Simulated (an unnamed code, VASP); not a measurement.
# CaSe: VASP beside the unnamed code

Wanted: the spread between two codes on one cell, functional and k mesh. The cell is taken from a series of VASP runs on this material, whose earlier steps may have relaxed, scaled or displaced it; both programs get it as it stands. Other levels of theory on this material are compared in a session of their own.

Main program and level: unnamed code; plane waves, with VASP 6.6.1 beside it; relaxation of cell and atoms at r2SCAN with rVV10.

### 1. Set-up

The structure is cubic, space group Fm-3m (No. 225). Conventional cell: a = 5.920 Å, b = 5.920 Å, c = 5.920 Å, α = 90.00°, β = 90.00°, γ = 90.00°. Nearest to Se lie 6 Ca at 2.96 Å. Ca has 6 Se at 2.96 Å nearest. Farther neighbours and most contacts between anions are not listed.

### 2. VASP: relaxation of cell and atoms, r2SCAN with rVV10

The relaxed volume is the usual yardstick between codes: its relative difference is about their pressure difference at one cell divided by the bulk modulus.

Lines of VASP's logs that name or quote its potential files are left out.

File INCAR:

```
SYSTEM = CaSe
PREC = Accurate
ENCUT = 450
EDIFF = 1E-06
NELM = 100
ISMEAR = 0
SIGMA = 0.03
LREAL = .FALSE.
ALGO = Normal
METAGGA = R2SCAN
LUSE_VDW = .TRUE.
IVDW_NL = 2
BPARAM = 11.95
CPARAM = 0.0093
LASPH = .TRUE.
NBANDS = 14
LORBIT = 11
LWAVE = .FALSE.
LCHARG = .FALSE.
KPAR = 4
IBRION = 2
NSW = 50
ISIF = 3
EDIFFG = -0.006
```

File POSCAR:

```
CaSe
1.0
    0.0000000000      2.9598774724      2.9598774724
    2.9598774724      0.0000000000      2.9598774724
    2.9598774724      2.9598774724      0.0000000000
Se Ca
1 1
Direct
    0.5000000000      0.5000000000      0.5000000000
    0.0000000000      0.0000000000      0.0000000000
```

File KPOINTS:

```
Automatic mesh
0
Gamma
6 6 6
0 0 0
```

PAW data sets: Se and Ca_sv (PBE family, release 64).

The run is started by

```bash
mpirun -np 4 vasp_std
```

Numbers of over 12 decimals in the logs are rounded to 6 here.

The program printed:

```text
[banner, memory and clock lines left out]
running    4 mpi-ranks, on    1 nodes
 distrk:  each k-point on    1 cores,    4 groups
 distr:  one band on    1 cores,    1 groups

 POSCAR found type information on POSCAR SeCa
 POSCAR found :  2 types and       2 ions
|                                                                             |
|               ----> ADVICE to this user running VASP <----                  |
|                                                                             |
|     You have switched on vdW-DFT.                                           |
|     This routine was written and supplied by Jiri Klimes. We recommend      |
|     that you carefully read and cite the following publications:            |
|       J. Klimes, D.R. Bowler, A. Michelides                                 |
|          J. Phys.: Cond Matt. 22 022201 (2010)                              |
|       J. Klimes, D.R. Bowler, A. Michelides                                 |
|          Phys. Rev. B. 83, 195131 (2011)                                    |
|     and references therein.                                                 |
|                                                                             |

|                                                                             |
|               ----> ADVICE to this user running VASP <----                  |
|                                                                             |
|     You enforced a specific xc type in the INCAR file but a different       |
|     [... a line on the potential file left out ...]
|     I HOPE YOU KNOW WHAT YOU ARE DOING!                                     |
|                                                                             |

 LDA part: xc-table for (None), standard interpolation
 POSCAR, INCAR and KPOINTS ok, starting setup
 FFT: planning ... GRIDC
 FFT: planning ... GRID_SOFT
 FFT: planning ... GRID
 WAVECAR not read
 entering main loop
       N       E                     dE             d eps       ncg     rms          rms(c)
Total rVV10 correction in eV:      0.3688617    17.3720637
Total rVV10 correction in eV:      0.3688617    17.3720637
Total rVV10 correction in eV:      0.3688617    17.3720637
Total rVV10 correction in eV:      0.3688617    17.3720637
DAV:   1     0.851336860793E+02    0.85134E+02   -0.71869E+03   448   0.975E+02
DAV:   2    -0.239197737576E+02   -0.10905E+03   -0.10414E+03   550   0.247E+02
DAV:   3    -0.282931919553E+02   -0.43734E+01   -0.43302E+01   600   0.495E+01
DAV:   4    -0.285307247560E+02   -0.23753E+00   -0.23730E+00   598   0.905E+00
DAV:   5    -0.285328607363E+02   -0.21360E-02   -0.21356E-02   576   0.911E-01    0.403E+00
Total rVV10 correction in eV:      0.3814218    17.3720637
Total rVV10 correction in eV:      0.3814218    17.3720637
Total rVV10 correction in eV:      0.3814218    17.3720637
Total rVV10 correction in eV:      0.3814218    17.3720637
DAV:   6    -0.255652315518E+02    0.29676E+01   -0.15737E+00   670   0.110E+01    0.307E+00
Total rVV10 correction in eV:      0.4077697    17.3720637
Total rVV10 correction in eV:      0.4077697    17.3720637
Total rVV10 correction in eV:      0.4077697    17.3720637
Total rVV10 correction in eV:      0.4077697    17.3720637
DAV:   7    -0.255757608492E+02   -0.10529E-01   -0.38508E-01   532   0.368E+00    0.638E-01
Total rVV10 correction in eV:      0.4036080    17.3720637
Total rVV10 correction in eV:      0.4036080    17.3720637
Total rVV10 correction in eV:      0.4036080    17.3720637
Total rVV10 correction in eV:      0.4036080    17.3720637
DAV:   8    -0.255657081724E+02    0.10053E-01   -0.37209E-02   514   0.109E+00    0.544E-01
Total rVV10 correction in eV:      0.4088557    17.3720637
Total rVV10 correction in eV:      0.4088557    17.3720637
Total rVV10 correction in eV:      0.4088557    17.3720637
Total rVV10 correction in eV:      0.4088557    17.3720637
DAV:   9    -0.255671719784E+02   -0.14638E-02   -0.30512E-03   490   0.618E-01    0.164E-01
Total rVV10 correction in eV:      0.4084878    17.3720637
Total rVV10 correction in eV:      0.4084878    17.3720637
Total rVV10 correction in eV:      0.4084878    17.3720637
Total rVV10 correction in eV:      0.4084878    17.3720637
DAV:  10    -0.255671788669E+02   -0.68885E-05   -0.66212E-05   646   0.625E-02    0.106E-01
Total rVV10 correction in eV:      0.4083448    17.3720637
Total rVV10 correction in eV:      0.4083448    17.3720637
Total rVV10 correction in eV:      0.4083448    17.3720637
Total rVV10 correction in eV:      0.4083448    17.3720637
DAV:  11    -0.255671864688E+02   -0.76019E-05   -0.11455E-04   676   0.953E-02    0.279E-02
Total rVV10 correction in eV:      0.4082833    17.3720637
Total rVV10 correction in eV:      0.4082833    17.3720637
Total rVV10 correction in eV:      0.4082833    17.3720637
Total rVV10 correction in eV:      0.4082833    17.3720637
DAV:  12    -0.255671896309E+02   -0.31620E-05   -0.26203E-06   518   0.155E-02    0.186E-02
Total rVV10 correction in eV:      0.4082872    17.3720637
Total rVV10 correction in eV:      0.4082872    17.3720637
Total rVV10 correction in eV:      0.4082872    17.3720637
Total rVV10 correction in eV:      0.4082872    17.3720637
DAV:  13    -0.255671951913E+02   -0.55605E-05   -0.43994E-06   550   0.245E-02    0.294E-03
Total rVV10 correction in eV:      0.4082872    17.3720637
Total rVV10 correction in eV:      0.4082872    17.3720637
Total rVV10 correction in eV:      0.4082872    17.3720637
Total rVV10 correction in eV:      0.4082872    17.3720637
DAV:  14    -0.255671949007E+02    0.29062E-06   -0.20409E-07   248   0.514E-03
Total rVV10 correction in eV:      0.4082894    17.3720637
Total rVV10 correction in eV:      0.4082894    17.3720637
Total rVV10 correction in eV:      0.4082894    17.3720637
Total rVV10 correction in eV:      0.4082894    17.3720637
Total rVV10 correction in eV:      0.4082893    17.3720637
Total rVV10 correction in eV:      0.4082893    17.3720637
Total rVV10 correction in eV:      0.4082893    17.3720637
Total rVV10 correction in eV:      0.4082893    17.3720637
   1 F= -.25567195E+02 E0= -.25567195E+02  d E =-.255672E+02
 curvature:   0.00 expect dE= 0.000E+00 dE for cont linesearch  0.000E+00
 trial: gam= 0.00000 g(F)=  0.175E-60 g(S)=  0.206E-09 ort = 0.000E+00 (trialstep = 0.100E+01)
 search vector abs. value=  0.306E-09
 reached required accuracy - stopping structural energy minimisation
```

OUTCAR, selected parts (step 2):

```text
ion  position               nearest neighbor table
   1  0.500  0.500  0.500-   2 2.96   2 2.96   2 2.96   2 2.96   2 2.96   2 2.96
   2  0.000  0.000  0.000-   1 2.96   1 2.96   1 2.96   1 2.96   1 2.96   1 2.96

  LATTYP: Found a face centered cubic cell.
 ALAT       =     5.9197549448

 Subroutine GETGRP returns: Found 48 space group operations
 (whereof 48 operations were pure point group operations)

The static configuration has the point symmetry O_h .

 Found     16 irreducible k-points:

   k-points           NKPTS =     16   k-points in BZ     NKDIM =     16   number of bands    NBANDS=     14

   dimension x,y,z NGX =    30 NGY =   30 NGZ =   30
   dimension x,y,z NGXF=    60 NGYF=   60 NGZF=   60

   ENCUT  =  450.0 eV  33.07 Ry    5.75 a.u.   7.24  7.24  7.24*2*pi/ulx,y,z

   NELECT =      16.0000    total number of electrons

 k-points in reciprocal lattice and weights: Automatic mesh
   0.00000000  0.00000000  0.00000000       0.005
   0.16666667  0.00000000  0.00000000       0.037
   0.33333333  0.00000000  0.00000000       0.037
   0.50000000  0.00000000  0.00000000       0.019
   0.16666667  0.16666667  0.00000000       0.028
   0.33333333  0.16666667  0.00000000       0.111
   0.50000000  0.16666667  0.00000000       0.111
  -0.33333333  0.16666667  0.00000000       0.111
  -0.16666667  0.16666667  0.00000000       0.056
[...]
-0.33333333  0.33333333  0.16666667       0.111
  -0.33333333  0.50000000  0.16666667       0.056

 average (electrostatic) potential at core
       1 -58.5042       2 -50.1207

 E-fermi :   2.3787

 k-point     1 :       0.0000    0.0000    0.0000
  band No.  band energies     occupation
    ...
      4     -19.2215      2.00000
      5     -10.0323      2.00000
      6       2.1595      2.00000
      7       2.1595      2.00000
      8       2.1595      2.00000
      9       6.2254      0.00000
     10       6.3701      0.00000
     11       6.3702      0.00000
     12       6.3702      0.00000
     13       6.9862      0.00000
    ...

 k-point     2 :       0.1667    0.0000    0.0000
  band No.  band energies     occupation
    ...
      4     -19.2233      2.00000
      5      -9.8661      2.00000
      6       1.0122      2.00000
      7       1.7812      2.00000
      8       1.7812      2.00000
      9       6.3386      0.00000
     10       6.7433      0.00000
     11       6.7433      0.00000
     12       7.6237      0.00000
     13       7.6885      0.00000
    ...

 k-point     3 :       0.3333    0.0000    0.0000
  band No.  band energies     occupation
    ...
      4     -19.2269      2.00000
      5      -9.5060      2.00000
      6      -0.5108      2.00000
      7       1.2057      2.00000
      8       1.2057      2.00000
      9       6.6439      0.00000
     10       7.6098      0.00000
     11       7.6098      0.00000
     12       8.8999      0.00000
     13       9.1865      0.00000
    ...

  Total        0.0000534      0.0000534      0.0000534      0.0000000      0.0000000     -0.0000000
  in kB        0.0016490      0.0016490      0.0016490      0.0000000      0.0000000     -0.0000000
  external PRESSURE =       0.0016490 kB  Pullay stress =       0.0000000 kB

  energy-cutoff  :      450.00
  volume of cell :       51.86
      direct lattice vectors                 reciprocal lattice vectors
     0.000000000  2.959877472  2.959877472    -0.168925912  0.168925912  0.168925912
     2.959877472  0.000000000  2.959877472     0.168925912 -0.168925912  0.168925912
     2.959877472  2.959877472  0.000000000     0.168925912  0.168925912 -0.168925912

 POSITION                                       TOTAL-FORCE (eV/Angst)
 -----------------------------------------------------------------------------------
      2.95988      2.95988      2.95988         0.000000     -0.000000     -0.000000
      0.00000      0.00000      0.00000        -0.000000      0.000000      0.000000
 -----------------------------------------------------------------------------------
    total drift:                               -0.000000      0.000000      0.000000

  FREE ENERGIE OF THE ION-ELECTRON SYSTEM (eV)
  ---------------------------------------------------
  free  energy   TOTEN  =       -25.5671949007 eV

  energy  without entropy=      -25.5671949007  energy(sigma->0) =      -25.56719490

 reached required accuracy - stopping structural energy minimisation

 total charge
# of ion       s       p       d       tot
------------------------------------------
    1        1.424   2.548   0.005   3.977
    2        2.028   5.855   0.218   8.101
--------------------------------------------------
tot          3.452   8.403   0.223  12.078

[... 3 further parts left out ...]
```

(Continued in part 2 of 2.)

[Lines on the potential files, build, host, timing and source positions are cut from VASP's logs without a mark.]

[Logs are printed without paths, hosts, clocks, repeated set-up lines and the standing remarks that a program may print on its own settings, such as how far it seeks lower states.]

[Hosts, paths, dates, database ids (printed as entryN), source tags and the programs' standing remarks are cut or masked in the printed files.]
